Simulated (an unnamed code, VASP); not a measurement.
**Cross-check of ZrNiF6 between VASP and the unnamed code**

Wanted: the spread between two codes on one cell, functional and k mesh. The cell is taken from a series of runs on this material, whose earlier steps may have relaxed, scaled, displaced or heated it; both programs get it as it stands.

Main program and level: unnamed code; plane waves, with VASP 6.6.1 beside it; PBEsol, DFT+U.

## 1. Starting point

Symmetry: Fm-3m, No. 225, cubic system. The conventional cell has a = 8.071 Å, b = 8.071 Å, c = 8.071 Å, α = 90.00°, β = 90.00°, γ = 90.00°. Nearest to Zr lie 6 F at 2.03 Å. Nearest to Ni lie 6 F at 2.00 Å. Nearest to F lie 1 Ni at 2.00 Å and 1 Zr at 2.03 Å. Farther neighbours and most contacts between anions are not listed.

## 2. The unnamed code: single point, PBEsol, DFT+U, pair 1

The unnamed code runs on its default PAW (the set named soft_2) files.

A single point takes one fixed geometry, so differences don't come from the geometry; what else differs is listed under the comparison.

input.yaml

```yaml
crystal:
  lattice:
    - [0.0, 4.03551469, 4.03551469]
    - [4.03551469, 0.0, 4.03551469]
    - [8.07102938, 8.07102938, 0.0]
  atoms:
    - { symbol: Zr, position: [0.0, 0.0, 0.0] }
    - { symbol: Zr, position: [0.0, 0.0, 0.5] }
    - { symbol: Ni, position: [0.5, 0.5, 0.25], spin: 1.8 }
    - { symbol: Ni, position: [0.5, 0.5, 0.75], spin: -1.8 }
    - { symbol: F, position: [0.74822976, 0.25177024, 0.12588512] }
    - { symbol: F, position: [0.74822976, 0.25177024, 0.62588512] }
    - { symbol: F, position: [0.25177024, 0.74822976, 0.37411488] }
    - { symbol: F, position: [0.25177024, 0.74822976, 0.87411488] }
    - { symbol: F, position: [0.25177024, 0.74822976, 0.12588512] }
    - { symbol: F, position: [0.25177024, 0.74822976, 0.62588512] }
    - { symbol: F, position: [0.74822976, 0.25177024, 0.37411488] }
    - { symbol: F, position: [0.74822976, 0.25177024, 0.87411488] }
    - { symbol: F, position: [0.25177024, 0.25177024, 0.37411488] }
    - { symbol: F, position: [0.25177024, 0.25177024, 0.87411488] }
    - { symbol: F, position: [0.74822976, 0.74822976, 0.12588512] }
    - { symbol: F, position: [0.74822976, 0.74822976, 0.62588512] }
magnetization:
  spin_polarized: true
kpoints:
  mp_grid: { grid: [6, 6, 3] }
  band_path:
    path:
      - [0.0, 0.0, 0.0]
      - [0.0, 0.0, -0.5]
      - [0.3125, 0.625, 0.125]
      - [0.3125, 0.6875, 0.5]
      - [0.5, 0.5, 0.5]
      - [0.0, 0.0, 0.0]
      - [0.34375, 0.6875, 0.6875]
    npoints: 11
hamiltonian:
  xc: pbesol
  hubbard:
    sites: [{ species: Ni, l: d, u_eff: 6.0, starting_ns: occupation_matrices }]
    projectors: ortho-atomic
scf:
  occupations: { method: fermi_dirac, width: 0.05 }
  lower_state_search: "off"
output:
  write_bands: true
  eigenstates:
    nscf_kmesh: { grid: [8, 8, 4] }
    top_band: c144
    exchange_couplings: { magnetic: [{ species: Ni }], moments: rigid }
```

Command:

```bash
dft run input.yaml --threads 4 --pin off --max-ram 8192MiB --backend cpu --events-out ev --progress --plain --runs-dir out
```

Numbers of over 12 decimals in the logs are rounded to 6 here.

Output:

```text
hamiltonian.hubbard.sites[].starting_ns: atoms 2, 3 take their starting occupation matrices from occupation_matrices, whose run converged (SHA-256 )
Engine: dft, x86_64-unknown-linux-gnu
Pseudopotentials: kind: paw
Pseudopotential: Zr, paw, valence charge 12, recommended cutoff 420 eV (normal), Zr.paw
Pseudopotential: Ni, paw, valence charge 18, recommended cutoff 420 eV (normal), Ni.paw
Pseudopotential: F, paw, valence charge 7, recommended cutoff 420 eV (normal), F.paw
Functional definition: PBEsol
  exchange = pbesol_x
  correlation = pbesol_c
Crystal: 16 atoms, lattice volume = 262.880 Å³
Basis set: ecut = 420 eV, 5173 PW (Γ)
Bands: 90, of which v1, the nominal top of the filled ones, is band 72 counted from 1 (71 counted from 0)
Symmetry: 12 space group operations
Space group: R-3m (ITA 166), of the structure as read, at distance tolerance 6.4e-5 Å
Magnetic group: BNS 166.102 (UNI 1332), of the structure as read, at distance tolerance 6.4e-5 Å
k-points: 16 of 108
Non-local potential: Zr, projectors of the file, l = 0: 3, l = 1: 2, l = 2: 2, l = 3: 2
Non-local potential: Ni, projectors of the file, l = 0: 3, l = 1: 2, l = 2: 3, l = 3: 1
Non-local potential: F, projectors of the file, l = 0: 2, l = 1: 2, l = 2: 1
PAW form: soft (Blöchl's): semilocal exchange-correlation on the pseudo side does not see the compensation charge
PAW frozen core: Zr, regenerated for the run's functional, and the local potential with it (the file was generated under x = pbe(κ = 0.804, μ = 0.219515), c = pbe(β = 0.066725))
PAW frozen core: Ni, regenerated for the run's functional, and the local potential with it (the file was generated under x = pbe(κ = 0.804, μ = 0.219515), c = pbe(β = 0.066725))
PAW frozen core: F, regenerated for the run's functional, and the local potential with it (the file was generated under x = pbe(κ = 0.804, μ = 0.219515), c = pbe(β = 0.066725))
PAW one-centre angular grid: Zr, 590 points (default); XC on 64 Gauss nodes
PAW one-centre angular grid: Ni, 590 points (default); XC on 64 Gauss nodes
PAW one-centre angular grid: F, 110 points (default); XC on 64 Gauss nodes
Initial density: superposition of atomic densities (chi_scale 0.1, normalization cell, long waves kept (reshape's long-wave potential 0.01 eV rms))
Starting moments: Σ|m| = 3.6 μB on 2 of 16 sites
Starting magnetic order: antiferromagnet; a translation exchanges its spin sublattices: spin-degenerate at every k-point
Initial wavefunctions: pseudopotential atomic-orbital guess
Functional: x = pbesol(κ = 0.804, μ = 0.123457), c = pbesol(β = 0.046)
SCF iter   1: F=—  HF=-29518.979774 eV  |F-HF|=—  |Δ(HF+E_count)|=         —  Δρ=1.75e-1 (↑1.75e-1 ↓1.75e-1)  dr2=2.18e2  dr2_m=1.28e1  M=0.000 μB ∫|m|=0.182 μB  β_m=0.30  ethr=3.10e-3  ⟨swp⟩=5.2  Hψ=5446  notcnv=0  defer=91
preconditioner: auto → none  [metal: Δε(μ)=0.014 eV  Ē_g=15.792 eV  σ=0.050 eV  W_gap=0.07  n_scr=60 (ndim 8)  ℏωp=25.5 eV  f_vac=0.250  D(μ)=20.30/eV (n_scr^D=232)  sad-step TF]
SCF iter   2: F=—  HF=-29485.228923 eV  |F-HF|=—  |Δ(HF+E_count)|=    3.38e1  Δρ=4.74e-2 (↑4.74e-2 ↓4.74e-2)  dr2=4.62e0  dr2_m=2.87e0  M=0.000 μB ∫|m|=3.952 μB  β_m=1.00  ethr=3.10e-3  ⟨swp⟩=3.9  Hψ=3836  notcnv=0  defer=159
preconditioner: auto → Resta (q_TF=auto, 2.468 Å⁻¹)  ε∞=3.6  [insulator: Δε(μ)=3.937 eV  Ē_g=15.763 eV  σ=0.050 eV  W_gap=1.00  n_scr=60 (ndim 8)  ℏωp=25.5 eV  f_vac=0.245  D(μ)=0.00/eV (n_scr^D=0)  ε∞_Penn≈3.6]
spin=Collinear: Resta preconditioning applied to the charge; magnetization (m = ρ↑ − ρ↓) channel mixes plain (no charge-response kernel on spin).
SCF iter   3: F=—  HF=-29482.881003 eV  |F-HF|=—  |Δ(HF+E_count)|=    2.35e0  Δρ=2.05e-2 (↑2.05e-2 ↓2.05e-2)  dr2=2.61e0  dr2_m=8.43e-3  M=0.000 μB ∫|m|=3.999 μB  β_m=1.00  ethr=3.10e-3  ⟨swp⟩=3.0  Hψ=2985  notcnv=0  defer=158
SCF iter   4: F=—  HF=-29483.642215 eV  |F-HF|=—  |Δ(HF+E_count)|=   7.61e-1  Δρ=6.81e-3 (↑6.81e-3 ↓6.81e-3)  dr2=4.20e-1  dr2_m=1.70e-2  M=0.000 μB ∫|m|=4.026 μB  β_m=1.00  ethr=1.81e-3  ⟨swp⟩=3.0  Hψ=3061  notcnv=0  defer=157
SCF iter   5: F=—  HF=-29483.947305 eV  |F-HF|=—  |Δ(HF+E_count)|=   3.05e-1  Δρ=4.87e-3 (↑4.87e-3 ↓4.87e-3)  dr2=1.32e-1  dr2_m=7.50e-3  M=0.000 μB ∫|m|=4.042 μB  β_m=1.00  ethr=2.92e-4  ⟨swp⟩=3.0  Hψ=2598  notcnv=0  defer=157
SCF iter   6: F=—  HF=-29484.160340 eV  |F-HF|=—  |Δ(HF+E_count)|=   2.13e-1  Δρ=1.76e-3 (↑1.76e-3 ↓1.76e-3)  dr2=3.19e-2  dr2_m=3.41e-4  M=0.000 μB ∫|m|=4.043 μB  β_m=0.30  ethr=9.14e-5  ⟨swp⟩=3.0  Hψ=2935  notcnv=0  defer=157
Mixer restart at iter 6: flushing history
spin-set hold released at iteration 6 (site moments contracting): the magnetisation degrees of freedom join the quasi-Newton model from the next iteration; the mixer history was flushed
SCF iter   7: F=—  HF=-29484.281750 eV  |F-HF|=—  |Δ(HF+E_count)|=   1.21e-1  Δρ=9.85e-4 (↑9.85e-4 ↓9.85e-4)  dr2=1.18e-2  dr2_m=3.38e-4  M=0.000 μB ∫|m|=4.043 μB  β_m=0.65  ethr=2.22e-5  ⟨swp⟩=2.0  Hψ=2419  notcnv=0  defer=157
SCF iter   8: F=—  HF=-29484.416453 eV  |F-HF|=—  |Δ(HF+E_count)|=   1.35e-1  Δρ=1.07e-3 (↑1.07e-3 ↓1.07e-3)  dr2=7.12e-3  dr2_m=1.72e-4  M=0.000 μB ∫|m|=4.048 μB  β_m=0.55  ethr=8.20e-6  ⟨swp⟩=2.2  Hψ=2492  notcnv=0  defer=157
SCF iter   9: F=—  HF=-29484.415025 eV  |F-HF|=—  |Δ(HF+E_count)|=   1.43e-3  Δρ=2.47e-4 (↑2.47e-4 ↓2.47e-4)  dr2=5.95e-4  dr2_m=5.82e-5  M=0.000 μB ∫|m|=4.047 μB  β_m=0.77  ethr=4.94e-6  ⟨swp⟩=2.0  Hψ=2832  notcnv=0  defer=157
SCF iter  10: F=—  HF=-29484.416378 eV  |F-HF|=—  |Δ(HF+E_count)|=   1.35e-3  Δρ=6.88e-5 (↑6.88e-5 ↓6.88e-5)  dr2=9.93e-5  dr2_m=1.77e-7  M=0.000 μB ∫|m|=4.047 μB  β_m=0.89  ethr=4.13e-7  ⟨swp⟩=2.0  Hψ=1885  notcnv=0  defer=157
SCF iter  11: F=—  HF=-29484.416851 eV  |F-HF|=—  |Δ(HF+E_count)|=   4.73e-4  Δρ=8.08e-5 (↑8.08e-5 ↓8.08e-5)  dr2=4.33e-5  dr2_m=1.64e-7  M=0.000 μB ∫|m|=4.047 μB  β_m=0.75  ethr=6.90e-8  ⟨swp⟩=2.0  Hψ=2176  notcnv=0  defer=157
SCF iter  12: F=—  HF=-29484.416845 eV  |F-HF|=—  |Δ(HF+E_count)|=   6.40e-6  Δρ=1.79e-5 (↑1.79e-5 ↓1.79e-5)  dr2=2.51e-6  dr2_m=1.46e-7  M=0.000 μB ∫|m|=4.047 μB  β_m=0.86  ethr=3.01e-8  ⟨swp⟩=2.0  Hψ=2176  notcnv=0  defer=157
SCF iter  13: F=-29484.416846 eV  HF=-29484.416846 eV  |F-HF|=7.07e-9  |Δ(HF+E_count)|=   6.70e-7  Δρ=2.20e-6 (↑2.20e-6 ↓2.20e-6)  dr2=4.22e-8  dr2_m=2.48e-9  M=0.000 μB ∫|m|=4.047 μB  ethr=6.94e-11  ⟨swp⟩=10.2  Hψ=6702  notcnv=0
SCF 1 converged in 13 iterations: F = -29484.416846 eV  dr2 = 4.22e-8
  greatest PAW one-centre occupation: 1.002 electrons in one spin orbital (limit 2), on the Ni atom at site 3 (counted from 0), in its partial waves of l = 1
NSCF: frozen V_eff on 67 k-points
NSCF: frozen V_eff on 35 k-points
Exchange couplings: 0 of 5 parts done
Exchange couplings: 1 of 5 parts done
[...]
Exchange couplings: 4 of 5 parts done
SCF converged after 13 iterations
Magnetization: 0.0000 μB (72.0000 up, 72.0000 down)
Absolute magnetization: 4.0461 μB (∫|ρ↑−ρ↓|, with the PAW one-centre terms)
Spin contamination: 2.0015 ħ² per cell (⟨S²⟩ above its minimum at these occupations)
Per-site moments (μB) at R_I (Å): [(-6.024809008582245e-17, 0.838219), (6.124408927374074e-17, 0.838219), (1.765284, 0.826431), (-1.765284, 0.826431), (0.021609, 0.826431), (-0.021609, 0.826431), (0.021609, 0.826431), (-0.021609, 0.826431), (0.021609, 0.826431), (-0.021609, 0.826431), (0.021609, 0.826431), (-0.021609, 0.826431), (0.021609, 0.826431), (-0.021609, 0.826431), (0.021609, 0.826431), (-0.021609, 0.826431)]
Free energy (F): -29484.416846 eV
Harris-Foulkes:  -29484.416846 eV  (|F-HF|=7.07e-9)
Internal energy: -29484.416846 eV  (E = F + TS)
E sigma→0 (E₀):  -29484.416846 eV
Fermi energy:    3.059658 eV
--- Per-component energies (eV) ---
  E_band       = -2226.482552
  E_kinetic    = 3672.432072
  E_local      = -22566.403578  (includes V_loc(G=0)·N_el)
  E_nonlocal   = 2326.174175
  E_hartree    = 9091.509616
  E_xc         = -1420.141099
  E_vxc        = -1798.105253  (∫ρ·V_xc dr)
  E_hubbard    = 1.176014  (on-site DFT+U / exact-exchange correction)
  E_vhub       = -46.750209  (the Hubbard potential's part of the band-sum identity)
  E_paw        = -11313.683411  (= ΣΔE_a)
  E_vpaw       = -1996.863888  (= ΣTr[D̂ρ^β])
  E_aug_tail   = 0.026288  (compensation charges beyond the density's cutoff)
  E_ewald      = -9276.742253
  E_core_change = 1.235330  (= ΣΔE_core)
  E_smearing   = -0.000000  (= −TS)
  E_closure    = -0.000000  (closes the sum)
  Σ components = -29484.416846   (vs F -29484.416846, Δ=0.00e0)
--- Specified on-site occupations, and those of the state reported ---
  electrons in the specified blocks: 16.3826 specified, 16.3674 found
  site 3 (l=d) ↑: largest change of an orbital's occupation 0.0045; electrons 3.2022 specified, 3.1939 found; spectral distance 0.0063
  site 2 (l=d) ↓: largest change of an orbital's occupation 0.0045; electrons 3.2022 specified, 3.1939 found; spectral distance 0.0063
  site 2 (l=d) ↑: largest change of an orbital's occupation 0.0001; electrons 4.9891 specified, 4.9898 found; spectral distance 0.0003
  site 3 (l=d) ↓: largest change of an orbital's occupation 0.0001; electrons 4.9891 specified, 4.9898 found; spectral distance 0.0003
--- Band table (eV; the first three rows and the last of 32) ---
  k-point 0 ↑: bands = [... 68 lower, -0.0553, -0.0525, -0.0506, -0.0506, 5.9761, 5.9761, 6.6552, 6.7052, ... 14 higher]
  k-point 1 ↑: bands = [... 68 lower, -0.1135, -0.0919, -0.0145, -0.0145, 5.9666, 5.9666, 6.6685, 6.6944, ... 14 higher]
  k-point 2 ↑: bands = [... 68 lower, -0.0642, -0.0608, 0.0023, 0.0201, 5.9671, 5.9937, 6.6892, 6.6943, ... 14 higher]
  k-point 15 ↓: bands = [... 68 lower, 0.0007, 0.1107, 0.1109, 0.1216, 6.0086, 6.0248, 6.7172, 6.7286, ... 14 higher]
Occupation matrices written to <dir>
```

Elapsed: 79 s, on 4 threads of Intel Xeon Platinum 8488C (Sapphire Rapids), shared host; peak memory 2.9 GiB.

Reading the cycles: dr2 is the Hartree energy of the density residual (eV), the measure of convergence; HF is the Harris–Foulkes estimate of the energy, which meets the free energy F at convergence.

(Part 1 of 3 ends here.)

[Lines on the potential files, build, host, timing and source positions are cut from VASP's logs without a mark.]

[Logs are printed without paths, hosts, clocks, repeated set-up lines and the standing remarks that a program may print on its own settings, such as how far it seeks lower states.]

[Hosts, paths, dates, database ids (printed as entryN), source tags and the programs' standing remarks are cut or masked in the printed files.]

[VASP runs that did not converge can be left out without a line of their own.]
